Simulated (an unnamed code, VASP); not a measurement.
# Be2C: VASP beside the unnamed code

One calculation is typed for both programs; each brings its own data sets and cutoff. How far apart do they land? The cell is taken from a series of VASP runs on this material, whose earlier steps may have relaxed, scaled or displaced it; both programs get it as it stands.

Main program and level: unnamed code; plane waves, with VASP 6.6.1 beside it; relaxation of cell and atoms at LDA and relaxation of cell and atoms at PBEsol with D3(BJ).

## 1. Set-up

The structure is cubic, space group Fm-3m (No. 225). The conventional cell has a = 4.272 Å, b = 4.272 Å, c = 4.272 Å, α = 90.00°, β = 90.00°, γ = 90.00°. Nearest to C lie 8 Be at 1.85 Å. Be has 4 C at 1.85 Å nearest. Farther neighbours are not listed.

Structure file:

```
C Be
1.0
     0.00000    2.13603    2.13603
     2.13603    0.00000    2.13603
     2.13603    2.13603    0.00000
C Be
1 2
Direct
  0.00000 0.00000 0.00000
  0.75000 0.75000 0.75000
  0.25000 0.25000 0.25000
```

## 2. VASP: relaxation of cell and atoms, LDA

The relaxed volume is the usual yardstick between codes: its relative difference is about their pressure difference at one cell divided by the bulk modulus.

Lines of VASP's logs that name or quote its potential files are left out.

The input, INCAR:

```
SYSTEM = Be2C
PREC = Accurate
ENCUT = 520
EDIFF = 1E-06
NELM = 100
ISMEAR = 0
SIGMA = 0.03
LREAL = .FALSE.
ALGO = Normal
GGA = CA
NBANDS = 10
LORBIT = 11
LWAVE = .FALSE.
LCHARG = .FALSE.
KPAR = 4
IBRION = 2
NSW = 50
ISIF = 3
EDIFFG = -0.006
```

The input, POSCAR:

```
Be2C
1.0
    0.0000000000      2.1360262544      2.1360262544
    2.1360262544      0.0000000000      2.1360262544
    2.1360262544      2.1360262544      0.0000000000
C Be
1 2
Direct
    0.0000000000      0.0000000000      0.0000000000
    0.7500000000      0.7500000000      0.7500000000
    0.2500000000      0.2500000000      0.2500000000
```

The input, KPOINTS:

```
Automatic mesh
0
Gamma
8 8 8
0 0 0
```

The projector-augmented-wave data sets are C and Be (LDA family, release 64).

Run with:

```
$ mpirun -np 4 vasp_std
```

Numbers of over 12 decimals in the logs are rounded to 6 here.

What it wrote:

```text
[banner, memory and clock lines left out]
running    4 mpi-ranks, on    1 nodes
 distrk:  each k-point on    1 cores,    4 groups
 distr:  one band on    1 cores,    1 groups

 POSCAR found type information on POSCAR C Be
 POSCAR found :  2 types and       3 ions
 LDA part: xc-table for (Slater(with rela. corr.)+CA(PZ))
 , standard interpolation
 POSCAR, INCAR and KPOINTS ok, starting setup
 FFT: planning ... GRIDC
 FFT: planning ... GRID_SOFT
 FFT: planning ... GRID
 WAVECAR not read
 entering main loop
       N       E                     dE             d eps       ncg     rms          rms(c)
DAV:   1     0.123923774286E+01    0.12392E+01   -0.39224E+03   580   0.717E+02
DAV:   2    -0.200988545725E+02   -0.21338E+02   -0.19564E+02   794   0.111E+02
DAV:   3    -0.206670031884E+02   -0.56815E+00   -0.56670E+00   736   0.159E+01
DAV:   4    -0.206689274376E+02   -0.19242E-02   -0.19237E-02   718   0.101E+00
DAV:   5    -0.206689310103E+02   -0.35727E-05   -0.35725E-05   694   0.380E-02    0.561E+00
DAV:   6    -0.195235601627E+02    0.11454E+01   -0.34371E+00   618   0.963E+00    0.220E+00
DAV:   7    -0.194516394007E+02    0.71921E-01   -0.19158E-01   696   0.296E+00    0.128E+00
DAV:   8    -0.194304538392E+02    0.21186E-01   -0.16737E-02   600   0.975E-01    0.201E-01
DAV:   9    -0.194302563313E+02    0.19751E-03   -0.49491E-04   674   0.139E-01    0.996E-02
DAV:  10    -0.194302549923E+02    0.13390E-05   -0.64511E-05   732   0.572E-02    0.597E-03
DAV:  11    -0.194302543162E+02    0.67611E-06   -0.38762E-06   626   0.116E-02
   1 F= -.19430254E+02 E0= -.19430254E+02  d E =-.194303E+02
 curvature:   0.00 expect dE= 0.000E+00 dE for cont linesearch  0.000E+00
 trial: gam= 0.00000 g(F)=  0.271E-48 g(S)=  0.317E-05 ort = 0.000E+00 (trialstep = 0.100E+01)
 search vector abs. value=  0.317E-05
 reached required accuracy - stopping structural energy minimisation
```

OUTCAR, selected parts (step 2):

```text
ion  position               nearest neighbor table
   1  0.000  0.000  0.000-   2 1.85   2 1.85   2 1.85   2 1.85   3 1.85   3 1.85   3 1.85   3 1.85

  LATTYP: Found a face centered cubic cell.
 ALAT       =     4.2720525088

 Subroutine GETGRP returns: Found 48 space group operations
 (whereof 48 operations were pure point group operations)

The static configuration has the point symmetry O_h .

 Found     29 irreducible k-points:

   k-points           NKPTS =     29   k-points in BZ     NKDIM =     29   number of bands    NBANDS=     10

   dimension x,y,z NGX =    24 NGY =   24 NGZ =   24
   dimension x,y,z NGXF=    48 NGYF=   48 NGZF=   48

   ENCUT  =  520.0 eV  38.22 Ry    6.18 a.u.   5.62  5.62  5.62*2*pi/ulx,y,z

   NELECT =       8.0000    total number of electrons

 k-points in reciprocal lattice and weights: Automatic mesh
   0.00000000  0.00000000  0.00000000       0.002
   0.12500000  0.00000000  0.00000000       0.016
   0.25000000  0.00000000  0.00000000       0.016
   0.37500000  0.00000000  0.00000000       0.016
   0.50000000  0.00000000  0.00000000       0.008
   0.12500000  0.12500000  0.00000000       0.012
   0.25000000  0.12500000  0.00000000       0.047
   0.37500000  0.12500000  0.00000000       0.047
   0.50000000  0.12500000  0.00000000       0.047
[...]
-0.37500000  0.50000000  0.12500000       0.023
  -0.25000000  0.50000000  0.25000000       0.012

 average (electrostatic) potential at core
       1 -49.9968       2 -28.7974       3 -28.7974

 E-fermi :   8.0732

 k-point     1 :       0.0000    0.0000    0.0000
  band No.  band energies     occupation
      1      -7.2363      2.00000
      2       7.9195      2.00000
      3       7.9195      2.00000
      4       7.9195      2.00000
      5      12.0152      0.00000
      6      12.0152      0.00000
      7      12.0152      0.00000
      8      15.2361      0.00000
      9      21.2510      0.00000
    ...

 k-point     2 :       0.1250    0.0000    0.0000
  band No.  band energies     occupation
      1      -6.9841      2.00000
      2       5.9986      2.00000
      3       7.4518      2.00000
      4       7.4518      2.00000
      5      12.6845      0.00000
      6      12.6845      0.00000
      7      13.2515      0.00000
      8      15.7013      0.00000
      9      19.8744      0.00000
    ...

 k-point     3 :       0.2500    0.0000    0.0000
  band No.  band energies     occupation
      1      -6.2421      2.00000
      2       2.9943      2.00000
      3       6.6995      2.00000
      4       6.6995      2.00000
      5      13.4154      0.00000
      6      13.4154      0.00000
      7      14.4508      0.00000
      8      16.7539      0.00000
      9      19.3787      0.00000
    ...

  Total        0.0081057      0.0081057      0.0081057      0.0000000     -0.0000000      0.0000000
  in kB        0.6662731      0.6662731      0.6662731      0.0000000     -0.0000000      0.0000000
  external PRESSURE =       0.6662731 kB  Pullay stress =       0.0000000 kB

  energy-cutoff  :      520.00
  volume of cell :       19.49
      direct lattice vectors                 reciprocal lattice vectors
     0.000000000  2.136026254  2.136026254    -0.234079520  0.234079520  0.234079520
     2.136026254  0.000000000  2.136026254     0.234079520 -0.234079520  0.234079520
     2.136026254  2.136026254  0.000000000     0.234079520  0.234079520 -0.234079520

 POSITION                                       TOTAL-FORCE (eV/Angst)
 -----------------------------------------------------------------------------------
      0.00000      0.00000      0.00000         0.000000     -0.000000      0.000000
      3.20404      3.20404      3.20404        -0.000000      0.000000      0.000000
      1.06801      1.06801      1.06801        -0.000000     -0.000000     -0.000000
 -----------------------------------------------------------------------------------
    total drift:                               -0.000000      0.000000     -0.000000

  FREE ENERGIE OF THE ION-ELECTRON SYSTEM (eV)
  ---------------------------------------------------
  free  energy   TOTEN  =       -19.4302543162 eV

  energy  without entropy=      -19.4302543162  energy(sigma->0) =      -19.43025432

 reached required accuracy - stopping structural energy minimisation

 total charge
# of ion       s       p       d       tot
------------------------------------------
    1        0.799   1.732   0.000   2.530
    2        0.437   0.888   0.000   1.325
    3        0.437   0.888   0.000   1.325
--------------------------------------------------
tot          1.673   3.508   0.000   5.181

[... 3 further parts left out ...]
```

CONTCAR:

```
Be2C
   1.00000000000000
     0.0000000000000000    2.1360262543999999    2.1360262543999999
     2.1360262543999999    0.0000000000000000    2.1360262543999999
     2.1360262543999999    2.1360262543999999    0.0000000000000000
  C               Be
     1     2
Direct
     0.0000000000000000    0.0000000000000000    0.0000000000000000
     0.7500000000000000    0.7500000000000000    0.7500000000000000
     0.2500000000000000    0.2500000000000000    0.2500000000000000
```

## 3. The unnamed code: relaxation of cell and atoms, LDA

The unnamed code runs on its default PAW (the set named soft_2) files.

The same cell, functional (in two slightly different forms), mesh and smearing now go to the unnamed code, which takes its cutoff from its data sets.

The input, input.yaml:

```yaml
crystal:
  lattice:
    - [0.0, 2.1360262544, 2.1360262544]
    - [2.1360262544, 0.0, 2.1360262544]
    - [2.1360262544, 2.1360262544, 0.0]
  atoms:
    - { symbol: C, position: [0.0, 0.0, 0.0] }
    - { symbol: Be, position: [0.75, 0.75, 0.75] }
    - { symbol: Be, position: [0.25, 0.25, 0.25] }
hamiltonian:
  xc: lda
  pseudopotentials: { kind: paw }
kpoints:
  mp_grid: { grid: [8, 8, 8] }
scf:
  occupations: { method: gaussian, width: 0.03 }
relax:
  f_tol: 0.01
  max_steps: 60
  cell: { stress_tol: 0.05 }
output:
  forces: true
  stress: true
```

Run with:

```
$ dft run input.yaml --threads 4 --pin off --max-ram 9216MiB --backend cpu --events-out ev --progress --plain --runs-dir out
```

What it wrote:

```text
Engine: dft, x86_64-unknown-linux-gnu
Pseudopotentials: kind: paw
Pseudopotential: C, paw, valence charge 4, recommended cutoff 420 eV (normal), C.paw
Pseudopotential: Be, paw, valence charge 2, recommended cutoff 420 eV (normal), Be.paw
Functional definition: SPW92
  exchange = slater_x
  correlation = pw_c
Crystal: 3 atoms, lattice volume = 19.492 Å³
Basis set: ecut = 420 eV, 339 PW (Γ)
Bands: 8, of which v1, the nominal top of the filled ones, is band 4 counted from 1 (3 counted from 0)
Symmetry: 48 space group operations
Space group: Fm-3m (ITA 225), of the structure as read, at distance tolerance 2.7e-5 Å
k-points: 29 of 512
Non-local potential: C, projectors of the file, l = 0: 2, l = 1: 2, l = 2: 1
Non-local potential: Be, projectors of the file, l = 0: 2, l = 1: 2, l = 2: 1
PAW form: soft (Blöchl's): semilocal exchange-correlation on the pseudo side does not see the compensation charge
PAW frozen core: C, regenerated for the run's functional, and the local potential with it (the file was generated under x = pbe(κ = 0.804, μ = 0.219515), c = pbe(β = 0.066725))
PAW frozen core: Be, regenerated for the run's functional, and the local potential with it (the file was generated under x = pbe(κ = 0.804, μ = 0.219515), c = pbe(β = 0.066725))
PAW one-centre angular grid: C, 110 points (default); XC on 64 Gauss nodes
PAW one-centre angular grid: Be, 110 points (default); XC on 64 Gauss nodes
Initial density: superposition of atomic densities (neutral atoms: chi_scale 0, normalization atom), corrected by the library's trained network
Initial wavefunctions: pseudopotential atomic-orbital guess
Functional: x = slater, c = lda
SCF iter   1: F=—  HF=-420.357603 eV  |F-HF|=—  |Δ(HF+E_count)|=         —  Δρ=4.52e-3  dr2=2.25e-3  ethr=1.77e-3  ⟨swp⟩=5.8  Hψ=1778  notcnv=0
preconditioner: auto → none  [insulator: Δε(μ)=1.183 eV  Ē_g=14.191 eV  σ=0.030 eV  W_gap=1.00  n_scr=0 (ndim 8)  ℏωp=23.8 eV  f_vac=0.000  D(μ)=0.00/eV (n_scr^D=0)  ε∞_Penn≈3.8]
SCF iter   2: F=—  HF=-420.356591 eV  |F-HF|=—  |Δ(HF+E_count)|=   1.01e-3  Δρ=2.24e-3  dr2=3.62e-4  ethr=2.81e-5  ⟨swp⟩=1.1  Hψ=467  notcnv=0
SCF iter   3: F=—  HF=-420.356372 eV  |F-HF|=—  |Δ(HF+E_count)|=   2.19e-4  Δρ=5.77e-4  dr2=6.30e-5  ethr=4.53e-6  ⟨swp⟩=2.1  Hψ=338  notcnv=0
SCF iter   4: F=—  HF=-420.356345 eV  |F-HF|=—  |Δ(HF+E_count)|=   2.66e-5  Δρ=2.47e-5  dr2=6.99e-8  ethr=7.88e-7  ⟨swp⟩=2.3  Hψ=315  notcnv=0
iter 5 did not close the SCF: its close was put off for the readings that it lacked (scf_convergence_deferred on its scf_iter line)
SCF iter   5: F=-420.356345 eV  HF=-420.356345 eV  |F-HF|=3.69e-9  |Δ(HF+E_count)|=   2.62e-8  Δρ=5.52e-6  dr2=4.19e-9  ethr=8.74e-10  ⟨swp⟩=2.0  Hψ=340  notcnv=0
SCF iter   6: F=-420.356345 eV  HF=-420.356345 eV  |F-HF|=4.74e-11  |Δ(HF+E_count)|=   2.03e-9  Δρ=7.27e-7  dr2=7.46e-11  ethr=5.23e-11  ⟨swp⟩=1.4  Hψ=698  notcnv=0
SCF 1 converged in 6 iterations: F = -420.356345 eV  dr2 = 7.46e-11
  greatest PAW one-centre occupation: 0.618 electrons in one spin orbital (limit 2), on the C atom at site 0 (counted from 0), in its partial waves of l = 0
relax step   1: F+E_penalty+E_count = -420.35634525 eV  Δ(F+E_penalty+E_count) = +0.000e0 eV  max|allowed force component| = 5.860e-17 eV/Å  Δτ_max = 0.0000 Å  P = -0.564 GPa  Ω = 19.492 Å³  (6 SCF iters, dr2 threshold 1.00e-7 eV, accepted)
[...]
relax step   2: F+E_penalty+E_count = -420.35645889 eV  Δ(F+E_penalty+E_count) = -1.136e-4 eV  max|allowed force component| = 1.079e-16 eV/Å  Δτ_max = 0.0000 Å  P = -0.317 GPa  Ω = 19.470 Å³  energy of the carried Pulay correction = +5.304e-5 eV  (3 SCF iters, dr2 threshold 3.00e-7 eV, accepted)
[...]
relax step   3: F+E_penalty+E_count = -420.35655474 eV  Δ(F+E_penalty+E_count) = -9.584e-5 eV  max|allowed force component| = 8.943e-17 eV/Å  Δτ_max = 0.0000 Å  P = +0.001 GPa  Ω = 19.441 Å³  energy of the carried Pulay correction = +1.211e-4 eV  (3 SCF iters, dr2 threshold 2.52e-7 eV, accepted)
[...]
relax step   4: F+E_penalty+E_count = -420.35647578 eV  Δ(F+E_penalty+E_count) = +7.896e-5 eV  max|allowed force component| = 9.946e-17 eV/Å  Δτ_max = 0.0000 Å  P = -0.006 GPa  Ω = 19.441 Å³  stress off target by 5.51e-3 GPa  SCF on the basis re-selected at this cell (its energy is not comparable with the rows above)  (4 SCF iters)
basis re-selected at this cell: Δ(F+E_penalty+E_count) = +7.896e-5 eV, ΔP = -0.007 GPa vs the last step (what re-selecting the basis moved, of the pressure what is left beyond the Pulay correction that the steps carried, after the strain that the cell walked since its last selection, with what the two solves' SCF thresholds leave and, on support functions, any second-order correction that the steps lacked; it is no m [...]
SCF converged after 4 iterations
Free energy (F): -420.356476 eV
Harris-Foulkes:  -420.356476 eV  (|F-HF|=4.55e-13)
Internal energy: -420.356476 eV  (E = F + TS)
E sigma→0 (E₀):  -420.356476 eV
Fermi energy:    10.462008 eV
--- Per-component energies (eV) ---
  E_band       = 26.489486
  E_kinetic    = 138.111038
  E_local      = -87.196167  (includes V_loc(G=0)·N_el)
  E_nonlocal   = 37.227696
  E_hartree    = 26.792510
  E_xc         = -89.542486
  E_vxc        = -104.331282  (∫ρ·V_xc dr)
  E_paw        = -202.273016  (= ΣΔE_a)
  E_vpaw       = -10.906811  (= ΣTr[D̂ρ^β])
  E_aug_tail   = 0.000008  (compensation charges beyond the density's cutoff)
  E_ewald      = -243.599465
  E_core_change = 0.123407  (= ΣΔE_core)
  E_smearing   = -0.000000  (= −TS)
  E_closure    = 0.000000  (closes the sum)
  Σ components = -420.356476   (vs F -420.356476, Δ=0.00e0)
--- Forces (eV/Å), atoms counted from 1 ---
  atom   1  C      0.00000000    -0.00000000    -0.00000000
  atom   2  Be    -0.00000000    -0.00000000    -0.00000000
  atom   3  Be    -0.00000000     0.00000000     0.00000000
  max |Σ_I F_I| component: 1.48e-16 eV/Å
--- Stress (GPa, compression-positive) ---
       -0.005510      -0.000000      -0.000000
        0.000000      -0.005510      -0.000000
        0.000000      -0.000000      -0.005510
  P = ⅓ Tr σ = -0.0055 GPa (-0.055 kbar)
--- Relaxed structure (3 steps of the walk, 3 accepted, 1 SCFs on fresh bases) ---
  F+E_penalty+E_count = -420.35647578 eV   max|allowed force component| = 9.946e-17 eV/Å   (the final SCF, on the basis selected at the relaxed cell)
  cell:  # Å, volume = 19.4414 Å³
    - [0, 2.134186, 2.134186]
    - [2.134186, 0, 2.134186]
    - [2.134186, 2.134186, 0]
  atoms:
    - { symbol: C, position: [0, 0, 0] }
    - { symbol: Be, position: [0.750000, 0.750000, 0.750000] }
    - { symbol: Be, position: [0.25, 0.25, 0.25] }
```

It took 0.63 s on 4 threads of Intel Xeon Platinum 8375C at 2.90GHz (Ice Lake), shared host; peak memory 0.42 GiB.

## 4. Side by side

Known differences besides the potentials themselves: the two LDA forms differ slightly; both relaxations stop at a tolerance, which leaves soft axes loose, and VASP keeps its plane-wave basis; the cutoff is 420 eV in the unnamed code and 520 eV in VASP; VASP's log shows a relativistic correction to its local exchange, the unnamed code's none; the unnamed code adds a Pulay correction to the stress that steers its cell, VASP none. Total energies have different zeros and are not compared.

The two programs side by side:

```csv
quantity,unnamed code,VASP,difference
volume (Å³),19.44,19.49,-0.26 %
"edge a after relaxation, in the typed setting (Å)",3.018,3.021,-0.09 %
```

The walks stopped with -0.01 GPa left in the unnamed code and 0.07 GPa in VASP; each walk ends within a tolerance, so the volume difference is uncertain by about these residues over the bulk modulus, most in soft cells.

(Part 1 of 2 ends here.)

[Lines on the potential files, build, host, timing and source positions are cut from VASP's logs without a mark.]

[Logs are printed without paths, hosts, clocks, repeated set-up lines and the standing remarks that a program may print on its own settings, such as how far it seeks lower states.]

[Hosts, paths, dates, database ids (printed as entryN), source tags and the programs' standing remarks are cut or masked in the printed files.]
